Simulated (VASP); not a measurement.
Wanted: the native input for a VASP 6.6.1 run.

* Task: single point
* Functional: LDA
* Potentials or basis: VASP PAW LDA potentials, release 64 (Ge_d, Ta_pv)
* Cutoff: 520 eV
* k mesh: 4 × 4 × 3
* Occupations: fermi-dirac, width 0.1 eV
* Spin: no spin polarisation
* Hubbard terms: Ta d U = 3.0 eV
* Dipole correction: no
* Further INCAR settings: ALGO = Fast; EDIFF = 1e-06; NBANDS = 68

The structure of TaGe2 lies in POSCAR:

```
TaGe2
1.0
    4.9554561400      0.0000000000      0.0000000000
   -2.4777280700      4.2915474500      0.0000000000
    0.0000000000      0.0000000000      6.7537909700
Ge Ta
6 3
Direct
    0.1640000000      0.3280000000      0.5000000000
    0.8360000000      0.1640000000      0.8333300000
    0.6720000000      0.8360000000      0.1666700000
    0.8360000000      0.6720000000      0.5000000000
    0.1640000000      0.8360000000      0.8333300000
    0.3280000000      0.1640000000      0.1666700000
    0.5000000000      0.0000000000      0.5000000000
    0.5000000000      0.5000000000      0.8333300000
    0.0000000000      0.5000000000      0.1666700000
```

One way to write it, as run:

INCAR

```
PREC = Accurate
ENCUT = 520
EDIFF = 1E-6
ISMEAR = -1
SIGMA = 0.1
LREAL = False
LASPH = True
NELM = 150
ALGO = Fast
ISIF = 2
LWAVE = False
LCHARG = False
LMAXMIX = 4
LDAU = True
LDAUTYPE = 2
LDAUL = -1 2
LDAUU = 0 3
LDAUJ = 0 0
LDAUPRINT = 1
GGA = CA
NBANDS = 68
```

KPOINTS

```
regular mesh
0
Gamma
  4 4 3
```

Potentials or basis: VASP PAW LDA potentials, release 64 (Ge_d, Ta_pv).

Command:

```console
$ cat potpaw_LDA.64/Ge_d/POTCAR potpaw_LDA.64/Ta_pv/POTCAR > POTCAR
$ mpirun -np 1 vasp_std > vasp.out
```

Results of the run:

```json
{
  "Pressure": "-1.3 GPa",
  "Largest force": "0.048 eV/Å",
  "Band gap on the k mesh": "none (metal or under the smearing width)"
}
```

Caveat: the k mesh is coarse (spacing up to 0.37 Å⁻¹), so the values aren't converged; U without spin polarisation on a metal has little footing; the U is typed as a test and isn't derived for this compound.

Wall time 2.6 min on 1 thread of AMD EPYC 9R45 96-Core Processor (Zen 5) (shared host), peak memory 0.24 GiB.
